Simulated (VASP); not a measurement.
# ScSi2 (P6/mmm) in VASP: a series of runs

The runs below take ScSi2 through single point, with PBE, PBEsol.

All numbers are computed with VASP 6.6.1; they aren't measurements. Logs are shortened: lines on timing, memory, paths and dates and some standing lists are left out, and cuts for length are marked.

## 1. The crystal as given

The structure is hexagonal, space group P6/mmm (No. 191). The conventional cell has a = 3.660 Å, b = 3.660 Å, c = 3.870 Å, α = 90.00°, β = 90.00°, γ = 120.00°. Around Sc (site symmetry 6/mmm) lie 12 Si at 2.87 Å. Around Si (site symmetry -6m2) lie 3 Si at 2.11 Å.

## 2. Single point, PBE (supercell [3, 3, 5], atoms moved at random, drawn with an rms of 0.05 Å)

Input file INCAR:

```
PREC = Accurate
ENCUT = 450
EDIFF = 1E-5
ISMEAR = 0
SIGMA = 0.05
LREAL = Auto
LASPH = True
NELM = 100
ALGO = Fast
ISIF = 2
LWAVE = False
LCHARG = False
GGA = PE
NSIM = 16
LUSENCCL = False
```

Input file KPOINTS:

```
regular mesh
0
Gamma
  1 1 1
```

Input file POSCAR:

```
ScSi2
1.0
   10.9800000000      0.0000000000      0.0000000000
   -5.4900000000      9.5089589337      0.0000000000
    0.0000000000      0.0000000000     19.3500000000
Sc Si
45 90
Direct
    0.0022400000      0.0025920000      0.0005120000
   -0.0021320000      0.0028560000      0.2006920000
   -0.0005500000      0.0018330000      0.4005650000
    0.0008480000      0.0000900000      0.6008480000
   -0.0022690000     -0.0005140000      0.7992530000
    0.0016990000      0.3334590000     -0.0004530000
[... 127 lines left out ...]
    0.7776410000      0.8845570000      0.6991440000
    0.7796150000      0.8951590000      0.8975210000
```

Potentials or basis: VASP PAW PBE potentials, release 64 (Sc_sv, Si).

Command:

```
cat potpaw_PBE.64/Sc_sv/POTCAR potpaw_PBE.64/Si/POTCAR > POTCAR
mpirun -np 1 vasp_gam > vasp.out
```

OUTCAR:

```text
PREC = Accurate
   ENCUT = 450
   EDIFF = 1E-5
   ISMEAR = 0
   LREAL = Auto
   LASPH = True
   NELM = 100
   ISIF = 2
   GGA = PE

 ion  position               nearest neighbor table
   1  0.002  0.003  0.001-  91 2.80  46 2.80 101 2.84 131 2.85  76 2.86  80 2.87 105 2.88  95 2.88
                            90 2.89  50 2.89  86 2.90 135 2.91
   2  0.998  0.003  0.201-  92 2.81 132 2.81  76 2.83  47 2.84 131 2.84  77 2.84  87 2.86 102 2.87
                            46 2.89 101 2.91  86 2.91  91 2.91
   3  0.999  0.002  0.401-  78 2.79  93 2.81 133 2.83  92 2.86  77 2.86 102 2.88  47 2.89  48 2.89
                            88 2.89  87 2.91 103 2.91 132 2.91
   4  0.001  0.000  0.601-  79 2.83  49 2.85 134 2.85  94 2.86  89 2.89 103 2.89 133 2.89  48 2.90
                           104 2.90  78 2.91  93 2.91  88 2.94
   5  0.998  0.999  0.799- 135 2.81  80 2.82  90 2.83 134 2.85 104 2.86  79 2.87  95 2.87 105 2.88
                            50 2.88  49 2.88  89 2.88  94 2.89
   6  0.002  0.333  1.000-  91 2.79  55 2.82  85 2.84 121 2.84  51 2.85  95 2.86  96 2.86  81 2.88
                           125 2.89  80 2.90 100 2.90  76 2.91
   7  0.997  0.333  0.200- 121 2.84  81 2.85  97 2.85 122 2.87  76 2.88  77 2.88  96 2.89  82 2.89
                            52 2.89  91 2.91  51 2.91  92 2.93
   8  0.001  0.337  0.402-  53 2.77  52 2.82  98 2.84  78 2.84  93 2.85  83 2.85 123 2.86  97 2.87
                           122 2.87  77 2.92  82 2.93  92 2.99
   9  0.990  0.327  0.600- 124 2.73 123 2.78  79 2.79  84 2.83  78 2.87  83 2.88  98 2.89  94 2.90
                            99 2.90  93 2.95  54 2.95  53 2.96
  10  0.999  0.334  0.800- 125 2.82  95 2.84  84 2.85  85 2.85  80 2.86 124 2.86  55 2.87  99 2.89
                           100 2.89  54 2.89  94 2.89  79 2.90
  11  0.004  0.663  0.999-  60 2.79 100 2.81  96 2.81  85 2.84  81 2.86 105 2.87 130 2.87  56 2.89
                           101 2.89  86 2.93  90 2.94 126 2.94
[... 231 lines left out ...]
                            12 2.91
 128  0.782  0.556  0.502-  83 2.02  88 2.06  68 2.12  14 2.79  13 2.83  39 2.83  38 2.87  44 2.89
                            43 2.96
 129  0.775  0.555  0.700-  89 2.08  69 2.11  84 2.15  44 2.84  45 2.86  15 2.87  39 2.87  14 2.89
                            40 2.90
 130  0.782  0.557  0.899-  85 2.11  70 2.12  90 2.12  41 2.80  15 2.81  40 2.87  11 2.87  45 2.88
                            36 2.88
 131  0.781  0.891  0.100-  76 2.05  86 2.11  71 2.14  42 2.81   2 2.84  32 2.84   1 2.85  31 2.86
                            41 2.96
 132  0.777  0.888  0.297-  77 2.10  72 2.12  87 2.13  42 2.79   2 2.81  43 2.87  33 2.87  32 2.89
                             3 2.91
 133  0.779  0.890  0.499-  78 2.09  73 2.14  88 2.15   3 2.83  43 2.86  33 2.88  34 2.89   4 2.89
                            44 2.91
 134  0.778  0.885  0.699-  89 2.09  74 2.12  79 2.16  44 2.82  45 2.84   4 2.85   5 2.85  34 2.85
                            35 2.94
 135  0.780  0.895  0.898-  80 2.03  90 2.14  75 2.14  35 2.79   5 2.81  31 2.85  45 2.87   1 2.91
                            41 2.93

  LATTYP: Found a hexagonal cell.
 ALAT       =    10.9800000000
 C/A-ratio  =     1.7622950820

  Lattice vectors:

 A1 = (  10.9800000000,   0.0000000000,   0.0000000000)
 A2 = (  -5.4900000000,   9.5089589337,   0.0000000000)
 A3 = (   0.0000000000,   0.0000000000,  19.3500000000)

Analysis of symmetry for initial positions (statically):
=====================================================================
 Subroutine PRICEL returns:
 Original cell was already a primitive cell.

 Routine SETGRP: Setting up the symmetry group for a
 hexagonal supercell.

 Subroutine GETGRP returns: Found  1 space group operations
 (whereof  1 operations were pure point group operations)
 out of a pool of 24 trial point group operations.

The static configuration has the point symmetry C_1 .

Analysis of symmetry for dynamics (positions and initial velocities):
=====================================================================
 Subroutine PRICEL returns:
 Original cell was already a primitive cell.

 Routine SETGRP: Setting up the symmetry group for a
 hexagonal supercell.

 Subroutine GETGRP returns: Found  1 space group operations
 (whereof  1 operations were pure point group operations)
 out of a pool of 24 trial point group operations.

The dynamic configuration has the point symmetry C_1 .

 Subroutine INISYM returns: Found  1 space group operations
 (whereof  1 operations are pure point group operations),
 and found     1 'primitive' translations

----------------------------------------------------------------------------------------

                                     Primitive cell

  volume of cell :    2020.3019

  direct lattice vectors                    reciprocal lattice vectors
    10.980000000  0.000000000  0.000000000     0.091074681  0.052581992 -0.000000000
    -5.490000000  9.508958934  0.000000000     0.000000000  0.105163983  0.000000000
     0.000000000  0.000000000 19.350000000     0.000000000 -0.000000000  0.051679587

  length of vectors
    10.980000000 10.980000000 19.350000000     0.105163983  0.105163983  0.051679587

  position of ions in fractional coordinates (direct lattice)
     0.002240000  0.002592000  0.000512000
     0.997868000  0.002856000  0.200692000
     0.999450000  0.001833000  0.400565000
     0.000848000  0.000090000  0.600848000
     0.997731000  0.999486000  0.799253000
     0.001699000  0.333459000  0.999547000
[... 73 lines left out ...]
     0.889888000  0.108899000  0.898254000
     0.888869000  0.443881000  0.100314000
   k-points           NKPTS =      1   k-points in BZ     NKDIM =      1   number of bands    NBANDS=    513
   number of dos      NEDOS =    301   number of ions     NIONS =    135
   total plane-waves  NPLWV = 896000
   dimension x,y,z NGX =    80 NGY =   80 NGZ =  140
   dimension x,y,z NGXF=   160 NGYF=  160 NGZF=  280
   ions per type =              45  90
   NGX,Y,Z   is equivalent  to a cutoff of  12.11, 12.11, 12.03 a.u.
   NGXF,Y,Z  is equivalent  to a cutoff of  24.23, 24.23, 24.06 a.u.
 SYSTEM =  unknown system
   PREC   = accura    normal or accurate (medium, high low for compatibility)
   ISTART =      0    job   : 0-new  1-cont  2-samecut
   ICHARG =      2    charge: 1-file 2-atom 10-const
   ISPIN  =      1    spin polarized calculation?
   LNONCOLLINEAR =      F non collinear calculations
   LSORBIT =      F    spin-orbit coupling
   LASPH  =      T    aspherical Exc in radial PAW
   ENCUT  =  450.0 eV  33.07 Ry    5.75 a.u.  18.99 18.99 33.47*2*pi/ulx,y,z
   NELM   =    100;   NELMIN=  2; NELMDL= -5     # of ELM steps
   EDIFF  = 0.1E-04   stopping-criterion for ELM
   LREAL  =      T    real-space projection
   EDIFFG = 0.1E-03   stopping-criterion for IOM
   NSW    =      0    number of steps for IOM
   IBRION =     -1    ionic relax: 0-MD 1-quasi-New 2-CG
   NFREE  =      0    steps in history (QN), initial steepest desc. (CG)
   ISIF   =      2    stress and relaxation
   ISYM   =      2    0-nonsym 1-usesym 2-fastsym
   POTIM  = 0.5000    time-step for ionic-motion
   TEBEG  =    0.0;   TEEND  =   0.0 temperature during run
   PSTRESS=    0.0 pullay stress
   NELECT =     855.0000    total number of electrons
   NUPDOWN=      -1.0000    fix difference up-down
   EMIN   =  10.00;   EMAX   =-10.00  energy-range for DOS
   EFERMI =   0.00;   METHOD = LEGACY
   ISMEAR =     0;   SIGMA  =   0.05  broadening in eV -4-tet -1-fermi 0-gaus
   EFERMI_NEDOS =   21; number of points for ismear=-14 and -15
   IALGO  =     68    algorithm
   IMIX   =      4    mixing-type and parameters
     AMIX     =   0.40;   BMIX     =  1.00
     AMIX_MAG =   1.60;   BMIX_MAG =  1.00
  volume/ion in A,a.u.               =      14.97       100.99
  Fermi-wavevector in a.u.,A,eV,Ry     =   1.229112  2.322685 20.554542  1.510716
  Thomas-Fermi vector in A             =   2.364012
   LORBIT       =      0    0 simple, 1 ext, 2 COOP (PROOUT), +10 PAW based schemes
   GGA     = PE    functional components
   LHFCALC =     F    Hartree Fock is set to
   AEXX    =    0.0000 exact exchange contribution
   IVDW    =     0    specifies the selected vdW correction
   LEPSILON=     F    determine dielectric tensor
   LRPA    =     F    only Hartree local field effects (RPA)
 non-spin polarized calculation
 RMM-DIIS sequential band-by-band and
 Gauss-broadening in eV      SIGMA  =   0.05
  energy-cutoff  :      450.00
  volume of cell :     2020.30
 maximum number of plane-waves:     21859
 NGX is ok and might be reduce to    80
   NGX = 37   NGY = 37   NGZ = 67

 number of electron     854.9999991 magnetization

 Free energy of the ion-electron system (eV)
  ---------------------------------------------------
  ext. energy  EPLUGINS =         0.00000000
  ---------------------------------------------------
  free energy    TOTEN  =      -782.80492477 eV

  energy without entropy =     -782.52244714  energy(sigma->0) =     -782.66368596

 E-fermi :   9.1055     XC(G=0): -11.2359

 val. band max:        9.1005840606   @ k =   0.0000   0.0000   0.0000
 cond. band min:       9.1134573221   @ k =   0.0000   0.0000   0.0000
 fundamental gap:      0.0128732615
 Fermi energy:         9.1055414835

 k-point     1 :       0.0000    0.0000    0.0000
  band No.  band energies     occupation
      1     -40.6688      2.00000
      2     -40.6620      2.00000
      3     -40.6519      2.00000
      4     -40.6412      2.00000
      5     -40.6284      2.00000
      6     -40.6229      2.00000
[... 431 lines left out ...]
    438       9.6095      0.00000
    439       9.6232      0.00000
 [bands above 439 left out]

------------------------ aborting loop because EDIFF is reached ----------------------------------------

  FORCE on cell =-STRESS in cart. coord.  units (eV):
  Direction    XX          YY          ZZ          XY          YZ          ZX
  --------------------------------------------------------------------------------------
  -------------------------------------------------------------------------------------
  Total      501.4435671    513.2710476     -1.0736210     -1.6503823      1.0689761     -0.5460928
  in kB      397.6640812    407.0437292     -0.8514228     -1.3088168      0.8477392     -0.4330727
  external PRESSURE =     267.9521292 kB  Pullay stress =       0.0000000 kB

 VOLUME and BASIS-vectors are now :
 -----------------------------------------------------------------------------
  energy-cutoff  :      450.00
  volume of cell :     2020.30
      direct lattice vectors                 reciprocal lattice vectors
    10.980000000  0.000000000  0.000000000     0.091074681  0.052581992 -0.000000000
    -5.490000000  9.508958934  0.000000000     0.000000000  0.105163983  0.000000000
     0.000000000  0.000000000 19.350000000     0.000000000 -0.000000000  0.051679587

 POSITION                                       TOTAL-FORCE (eV/Angst)
 -----------------------------------------------------------------------------------
      0.01037      0.02465      0.00991        -0.196829     -0.128332     -0.248247
     10.94091      0.02716      3.88339         0.125296      0.039012     -0.193139
     10.96390      0.01743      7.75093         0.064761     -0.155176     -0.245103
      0.00882      0.00086     11.62641        -0.007584      0.047070     -0.288905
      5.46791      9.50407     15.46555         0.014946      0.089125     -0.258611
     -1.81203      3.17085     19.34123        -0.195087     -0.066675      0.150112
[... 127 lines left out ...]
      3.68228      8.41122     13.52844        -0.299350      1.088234      0.083988
      3.64575      8.51203     17.36703        -0.050281     -2.009493      0.248307
 -----------------------------------------------------------------------------------
    total drift:                                0.034676      0.024784      0.023915

  FREE ENERGIE OF THE ION-ELECTRON SYSTEM (eV)
  ---------------------------------------------------
  free  energy   TOTEN  =      -782.8049247728 eV

  energy  without entropy=     -782.5224471406  energy(sigma->0) =     -782.66368596
```

It took 2.9 min on 1 × NVIDIA H100 80GB with 1 thread of AMD EPYC 7R13 (Zen 3), shared host; peak memory 3.7 GiB.

The run converged, but some of its settings lie outside the range that counts as converged, so its numbers aren't taken as properties of the crystal.

What came out:

```yaml
Free_energy: -782.8049 eV
Pressure: 26.8 GPa
Largest_force: 3.063 eV/Å
Band_gap_on_the_k_mesh: none (metal or under the smearing width)
```

Caveat: the k mesh is coarse (spacing up to 0.66 Å⁻¹), so the values aren't converged; forces of over 1 eV/Å show positions far from the minimum, so gaps and moduli don't describe the material at rest.

## 3. Single point, PBE (supercell [4, 4, 4], atoms moved at random, drawn with an rms of 0.05 Å)

INCAR: that of step 2 with these lines changed.

```diff
@@ -8,3 +8,3 @@
 NELM = 100
-ALGO = Fast
+ALGO = Normal
 ISIF = 2
@@ -13,3 +13,4 @@
 GGA = PE
-NSIM = 16
+NBANDS = 710
+NSIM = 8
 LUSENCCL = False
```

KPOINTS is that of step 2.

Input file POSCAR:

```
ScSi2
1.0
   14.6400000000      0.0000000000      0.0000000000
   -7.3200000000     12.6786119116      0.0000000000
    0.0000000000      0.0000000000     15.4800000000
Sc Si
64 128
Direct
    0.0016800000      0.0019440000      0.0006400000
   -0.0015990000      0.0021420000      0.2508650000
   -0.0004130000      0.0013750000      0.5007070000
    0.0006360000      0.0000670000      0.7510600000
   -0.0017020000      0.2496150000     -0.0009340000
    0.0012740000      0.2500940000      0.2494330000
[... 184 lines left out ...]
    0.8363770000      0.9211200000      0.6263280000
    0.8351780000      0.9167520000      0.8711790000
```

Potentials or basis: VASP PAW PBE potentials, release 64 (Sc_sv, Si).

Command:

```
cat potpaw_PBE.64/Sc_sv/POTCAR potpaw_PBE.64/Si/POTCAR > POTCAR
mpirun -np 1 vasp_gam > vasp.out
```

It took 3 min on 1 × NVIDIA H100 80GB with 1 thread of AMD EPYC 7R13 (Zen 3), shared host; peak memory 3.2 GiB.

It converged, with:

* Free energy: -1112.1500 eV
* Pressure: 26.1 GPa
* Largest force: 3.515 eV/Å
* Band gap on the k mesh: 0.01 eV

Stress tensor (GPa, compression positive):
```
37.41 -0.42  0.00
-0.42 38.95  0.00
 0.00  0.00  2.03
```

Levels at points of the mesh, in eV from the valence-band top:
```
           k point  band 606  band 607  band 608  band 609  band 610  band 611
(0.00, 0.00, 0.00)     -0.01      0.00      0.00      0.01      0.01      0.02
```

Caveat: the k mesh is coarse (spacing up to 0.50 Å⁻¹), so the values aren't converged; so large a pressure means that the cell lies far from this level's equilibrium, or that cutoff or potentials fall short; an odd mesh through Γ misses points on the zone boundary, where band edges often lie; forces of over 1 eV/Å show positions far from the minimum, so gaps and moduli don't describe the material at rest.

(Part 1 of 2 ends here.)
